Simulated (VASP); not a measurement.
NaBr (rock salt): the cohesive energy from VASP (plane waves, PAW) at several levels of theory. Atoms are spin-polarised in a large box without symmetry, with the spin fixed by Hund's rule, and may not be in the lowest state of each functional; no zero-point energy is added. Spin–orbit coupling is left out: it would lower the free Br atom and so the cohesive energy, by an amount comparable with the smaller errors below, so these don't rank the levels.

```json
[
 {"level": "LDA", "cohesive energy (eV/atom)": "3.20", "error against measurement": "+5.4 %"},
 {"level": "PBE", "cohesive energy (eV/atom)": "2.81", "error against measurement": "-7.4 %"},
 {"level": "PBEsol", "cohesive energy (eV/atom)": "2.96", "error against measurement": "-2.4 %"},
 {"level": "r2SCAN", "cohesive energy (eV/atom)": "3.01", "error against measurement": "-0.8 %"}
]
```

Measured: 3.03 eV/atom at 0 K (as given by Klaus Doll et al., Physical review. B, Condensed matter (1998), arXiv:cond-mat/9801031; zero-point energy (Debye) added).

The cell of the LDA run:

```yaml
crystal:
  lattice:
    - [0.00000, 2.89389, 2.89389]
    - [2.89389, 0.00000, 2.89389]
    - [2.89389, 2.89389, 0.00000]
  atoms:
    - { symbol: Na, position: [0.00000, 0.00000, 0.00000] }
    - { symbol: Br, position: [0.50000, 0.50000, 0.50000] }
```

Only levels that ran to the end are used. Left out are those held back, those with too coarse a band path, GW runs whose mesh misses a band edge, hybrids' fits of cells that aren't cubic and levels without matching references; a question may draw on a part of the rest.
